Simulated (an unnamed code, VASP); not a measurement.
**PbSe (Clausthalite): VASP beside the unnamed code**

Wanted: the spread between two codes on one cell, functional and k mesh. The cell is taken from a series of runs on this material, whose earlier steps may have relaxed, scaled, displaced or heated it; both programs get it as it stands.

Main program and level: unnamed code; plane waves, with VASP 6.6.1 beside it; PBE.

In doubt: the program warns that the response may not be converged on this k-mesh, which bears on the force constants and all frequencies.

## 1. Starting point

It takes space group Fm-3m (No. 225, cubic). Conventional cell: a = 6.218 Å, b = 6.218 Å, c = 6.218 Å, α = 90.00°, β = 90.00°, γ = 90.00°. Nearest to Se lie 6 Pb at 3.11 Å. Pb has 6 Se at 3.11 Å nearest. Farther neighbours and most contacts between anions are not listed.

## 2. The unnamed code: zone-centre phonons, PBE

The unnamed code runs on its PAW soft_1 files.

Second derivatives magnify differences that forces hide, and they need a tight electronic threshold.

Contents of input.yaml:

```yaml
crystal:
  lattice:
    - [0.0, 3.1088987797, 3.1088987797]
    - [3.1088987797, 0.0, 3.1088987797]
    - [3.1088987797, 3.1088987797, 0.0]
  atoms:
    - { symbol: Se, position: [0.5, 0.5, 0.5] }
    - { symbol: Pb, position: [0.0, 0.0, 0.0] }
kpoints:
  mp_grid: { grid: [16, 16, 16] }
hamiltonian:
  xc: pbe
  pseudopotentials: { kind: paw, paw: { folder: soft_1 } }
scf:
  occupations: { method: fixed }
output:
  eigenvalues: true
phonons:
  method: dfpt
  dielectric: true
  rigid_motions: translations
```

Launch:

```sh
$ dft run input.yaml --threads 4 --pin off --max-ram 10240MiB --backend cpu --events-out ev --progress --plain --runs-dir out
```

Numbers of over 12 decimals in the logs are rounded to 6 here.

The program printed:

```text
Engine: dft, aarch64-unknown-linux-gnu
Pseudopotentials: kind: paw
Pseudopotential: Se, paw, valence charge 16, recommended cutoff 420 eV (normal), soft_1/Se.paw
Pseudopotential: Pb, paw, valence charge 14, recommended cutoff 420 eV (normal), soft_1/Pb.paw
Functional definition: PBE
  parameter kappa = 0.804
  parameter beta = 0.066725
  exchange = pbe_x(kappa = kappa, mu = beta*pi^2/3)
  correlation = pbe_c(beta = beta)
Crystal: 2 atoms, lattice volume = 60.097 Å³
Basis set: ecut = 420 eV, 1211 PW (Γ), exchange–correlation on 60×60×60 points (8 copies of the dense FFT grid, shifted against one another)
Bands: 19, of which v1, the nominal top of the filled ones, is band 15 counted from 1 (14 counted from 0)
Symmetry: 48 space group operations
k-points: 349 of 4096 (irreducible under 8 space group operations, time reversal used)
Non-local potential: Se, projectors of the file, l = 0: 2, l = 1: 2, l = 2: 3, l = 3: 1
Non-local potential: Pb, projectors of the file, l = 0: 2, l = 1: 2, l = 2: 2, l = 3: 1
PAW form: soft (Blöchl's): semilocal exchange-correlation on the pseudo side does not see the compensation charge
PAW one-centre angular grid: Se, 590 points (default); XC on 64 Gauss nodes
PAW one-centre angular grid: Pb, 590 points (default); XC on 64 Gauss nodes
Initial density: superposition of atomic densities (chi_scale 0.1, normalization cell, long waves kept (reshape's long-wave potential 0.00 eV rms))
Initial wavefunctions: pseudopotential atomic-orbital guess
Functional: x = pbe(κ = 0.804, μ = 0.219515), c = pbe(β = 0.066725)
SCF iter   1: F=—  HF=-17379.154922 eV  |F-HF|=—  |Δ(HF+E_count)|=         —  Δρ=2.14e-2  dr2=4.64e-1  ethr=3.10e-3  ⟨swp⟩=5.0  Hψ=27525  notcnv=0  defer=561
preconditioner: auto → none  [insulator: Δε(μ)=0.626 eV  Ē_g=15.083 eV  n_scr=14 (ndim 8)  ℏωp=21.4 eV  f_vac=0.000  ε∞_Penn≈3.0]
SCF iter   2: F=—  HF=-17379.061469 eV  |F-HF|=—  |Δ(HF+E_count)|=   9.35e-2  Δρ=9.57e-3  dr2=5.79e-2  ethr=1.55e-3  ⟨swp⟩=2.8  Hψ=11443  notcnv=0  defer=649
SCF iter   3: F=—  HF=-17379.049986 eV  |F-HF|=—  |Δ(HF+E_count)|=   1.15e-2  Δρ=4.46e-3  dr2=1.16e-2  ethr=1.93e-4  ⟨swp⟩=2.8  Hψ=13331  notcnv=0  defer=659
SCF iter   4: F=—  HF=-17379.051061 eV  |F-HF|=—  |Δ(HF+E_count)|=   1.08e-3  Δρ=1.79e-3  dr2=1.86e-3  ethr=3.86e-5  ⟨swp⟩=2.9  Hψ=12344  notcnv=0  defer=675
SCF iter   5: F=—  HF=-17379.051250 eV  |F-HF|=—  |Δ(HF+E_count)|=   1.89e-4  Δρ=3.39e-4  dr2=6.83e-5  ethr=6.18e-6  ⟨swp⟩=3.0  Hψ=12456  notcnv=0  defer=675
SCF iter   6: F=—  HF=-17379.051280 eV  |F-HF|=—  |Δ(HF+E_count)|=   3.02e-5  Δρ=4.08e-5  dr2=1.00e-6  ethr=2.28e-7  ⟨swp⟩=3.0  Hψ=11810  notcnv=0  defer=551
SCF iter   7: F=—  HF=-17379.051282 eV  |F-HF|=—  |Δ(HF+E_count)|=   1.23e-6  Δρ=4.93e-6  dr2=1.11e-8  ethr=3.34e-9  ⟨swp⟩=3.0  Hψ=11876  notcnv=0
SCF iter   8: F=—  HF=-17379.051282 eV  |F-HF|=—  |Δ(HF+E_count)|=   4.00e-9  Δρ=1.27e-6  dr2=4.54e-10  ethr=3.69e-11  ⟨swp⟩=2.0  Hψ=11866  notcnv=0
SCF iter   9: F=-17379.051282 eV  HF=-17379.051282 eV  |F-HF|=3.64e-12  |Δ(HF+E_count)|=  6.98e-10  Δρ=1.21e-7  dr2=8.86e-12  ethr=1.00e-12  ⟨swp⟩=8.6  Hψ=40107  notcnv=0
SCF 1 converged in 9 iterations: F = -17379.051282 eV  dr2 = 8.86e-12
  greatest PAW one-centre occupation: 1.000 electrons in one spin orbital (limit 2), on the Se atom at site 0 (counted from 0), in its partial waves of l = 2
DFPT response loops at Γ: preconditioner auto → none (the input reference at scf.mixing.eps_inf says where Resta's filter doesn't serve); β = 0.50; Broyden in place of MSR1
── the response to a field inside a basis, on 16×16×16 k-points: an SCF that follows is theirs, and a resumed run solves both again ──
Bands: 16, of which v1, the nominal top of the filled ones, is band 15 counted from 1 (14 counted from 0)
k-points: 408 of 4096 (irreducible under 12 space group operations)
Initial density: handed on by an earlier stage of this run
Initial wavefunctions: pseudopotential atomic-orbital guess (no wavefunctions were taken with the density)
Eigensolver: Dense (408 Hₖ)
SCF iter   1: F=—  HF=-17379.046947 eV  |F-HF|=—  |Δ(HF+E_count)|=         —  Δρ=9.79e-5  dr2=1.33e-6  ethr=1.00e-1
preconditioner: auto → none  [insulator: Δε(μ)=0.561 eV  Ē_g=13.254 eV  n_scr=14 (ndim 8)  ℏωp=21.4 eV  f_vac=0.028  ε∞_Penn≈3.6]
SCF iter   2: F=—  HF=-17379.046948 eV  |F-HF|=—  |Δ(HF+E_count)|=   9.18e-7  Δρ=4.78e-5  dr2=3.38e-7  ethr=4.43e-9
SCF iter   3: F=-17379.046949 eV  HF=-17379.046949 eV  |F-HF|=7.28e-12  |Δ(HF+E_count)|=   5.13e-7  Δρ=1.10e-5  dr2=4.10e-8  ethr=1.13e-9
SCF 1 converged in 3 iterations: F = -17379.046949 eV  dr2 = 4.10e-8
DFPT response loops at Γ: mixed as the last ones told, above
WARN: field response: ε∞ stands inside a basis, on 16×16×16 points; the force constants stand on the 16×16×16 k-mesh, whose period is 13.65 times the interband length at k = (0.0000, 0.0000, -0.5000), direct gap 0.440 eV, under 14: take them and everything formed from them as unconverged, and compare with a denser kpoints.mp_grid
SCF converged after 9 iterations
Free energy (F): -17379.051282 eV
Harris-Foulkes:  -17379.051282 eV  (|F-HF|=3.64e-12)
Internal energy: -17379.051282 eV  (E = F + TS)
E sigma→0 (E₀):  -17379.051282 eV
Fermi energy:    8.178268 eV
--- Per-component energies (eV) ---
  E_band       = -444.831294
  E_kinetic    = 401.654009
  E_local      = -3793.815661  (includes V_loc(G=0)·N_el)
  E_nonlocal   = -49.220145
  E_hartree    = 1839.669192
  E_xc         = -291.495238
  E_vxc        = -228.830266  (∫ρ·V_xc dr)
  E_paw        = -12520.876219  (= ΣΔE_a)
  E_vpaw       = -453.957186  (= ΣTr[D̂ρ^β])
  E_aug_tail   = -0.000369  (compensation charges beyond the density's cutoff)
  E_ewald      = -2964.966850
  E_smearing   = -0.000000  (= −TS)
  E_closure    = 0.000000  (closes the sum)
  Σ components = -17379.051282   (vs F -17379.051282, Δ=0.00e0)
--- Band table (eV; the first three rows and the last of 349) ---
  k-point 0: bands = [... 11 lower, 1.8350, 6.5437, 6.5437, 6.5437, 12.8218, 12.8218, 12.8218, 14.8357]
  k-point 1: bands = [... 11 lower, 1.7469, 6.5531, 6.5531, 6.6048, 12.5013, 12.6413, 12.6413, 14.7634]
  k-point 2: bands = [... 11 lower, 1.5029, 6.5815, 6.5815, 6.7694, 11.8217, 12.2062, 12.2062, 14.6467]
  k-point 348: bands = [... 11 lower, 0.3597, 4.3288, 4.3288, 7.5077, 10.1402, 13.1277, 13.1277, 15.8628]
--- Phonons (Γ-DFPT): 2 representative perturbations + reference, on 349 of 4096 k-points (Σ response iterations 6) ---
  k mesh reduced under 8 symmetry operations, with k and −k counted as one. Each operation leaves every solved perturbation unchanged. A smaller set is not considered because the run solves the response to a homogeneous field
  ASR residual: 2.174e-4 → 0.000e0 eV/Å²; symmetrization residual: 2.465e-6 eV/Å²
  ASR residual per site (eV/Å²): 2.88e-5 2.17e-4
  Γ frequencies (cm⁻¹): 0.00 0.00 0.00 31.06 31.06 31.06
  ε∞ (high-frequency dielectric tensor):
       20.038891    -0.000000     0.000000
       -0.000000    20.038891     0.000000
        0.000000     0.000000    20.038891
  ε⁰ (static dielectric tensor: ions relaxed, cell fixed):
      364.250048     0.000000    -0.000000
        0.000000   364.250048     0.000000
       -0.000000     0.000000   364.250048
  ε⁰ − ε∞ (ionic part):
      344.211157     0.000000    -0.000000
        0.000000   344.211157     0.000000
       -0.000000     0.000000   344.211157
  softest optical mode at Γ: 31.06 cm⁻¹; the repairs (sum rule, projections) moved no ω² at Γ by more than (0.58 cm⁻¹)²
  Born effective charges Z* (e; rows j = field, columns β = displacement):
    site 0:
        -4.81533   -0.00000   -0.00000
         0.00000   -4.81533   -0.00000
         0.00000    0.00000   -4.81533
    site 1:
         4.81533    0.00000    0.00000
        -0.00000    4.81533    0.00000
        -0.00000   -0.00000    4.81533
  Z* charge neutrality: 6.072e-4 e pre-enforcement
  solved inside a basis spanned on kpoints, on 16×16×16 k-points, its susceptibility summed on 20×20×20: ε∞ is read to err by 8.6e-2, Z* by 2.9e-2 e (field_mesh: kpoints solves on kpoints); Z* is corrected for what the basis lacks
  optical modes at Γ without the LO–TO term, one row a degenerate level:
      ω (cm⁻¹)  modes    IR ((D/Å)²/amu)
         31.06      3            28.0675
  optical modes at Γ + LO–TO along q̂ = [1.0000, 0.0000, 0.0000]:
      ω (cm⁻¹)  modes    IR ((D/Å)²/amu)
         31.06      2            18.7117
        132.42      1             9.3558
  optical modes at Γ + LO–TO along q̂ = [0.0000, 1.0000, 0.0000]:
      ω (cm⁻¹)  modes    IR ((D/Å)²/amu)
         31.06      2            18.7117
        132.42      1             9.3558
  optical modes at Γ + LO–TO along q̂ = [0.0000, 0.0000, 1.0000]:
      ω (cm⁻¹)  modes    IR ((D/Å)²/amu)
         31.06      2            18.7117
        132.42      1             9.3558
```

Run time: 88 s. Hardware: 4 threads of Arm Neoverse V2, shared host; peak memory 1.7 GiB.

Reading the cycles: dr2 is the Hartree energy of the density residual (eV), the measure of convergence; HF is the Harris–Foulkes estimate of the energy, which meets the free energy F at convergence.

[end of part 1 of 2]

[Lines on the potential files, build, host, timing and source positions are cut from VASP's logs without a mark.]

[Logs are printed without paths, hosts, clocks, repeated set-up lines and the standing remarks that a program may print on its own settings, such as how far it seeks lower states.]

[Hosts, paths, dates, database ids (printed as entryN), source tags and the programs' standing remarks are cut or masked in the printed files.]

[VASP runs that did not converge can be left out without a line of their own.]
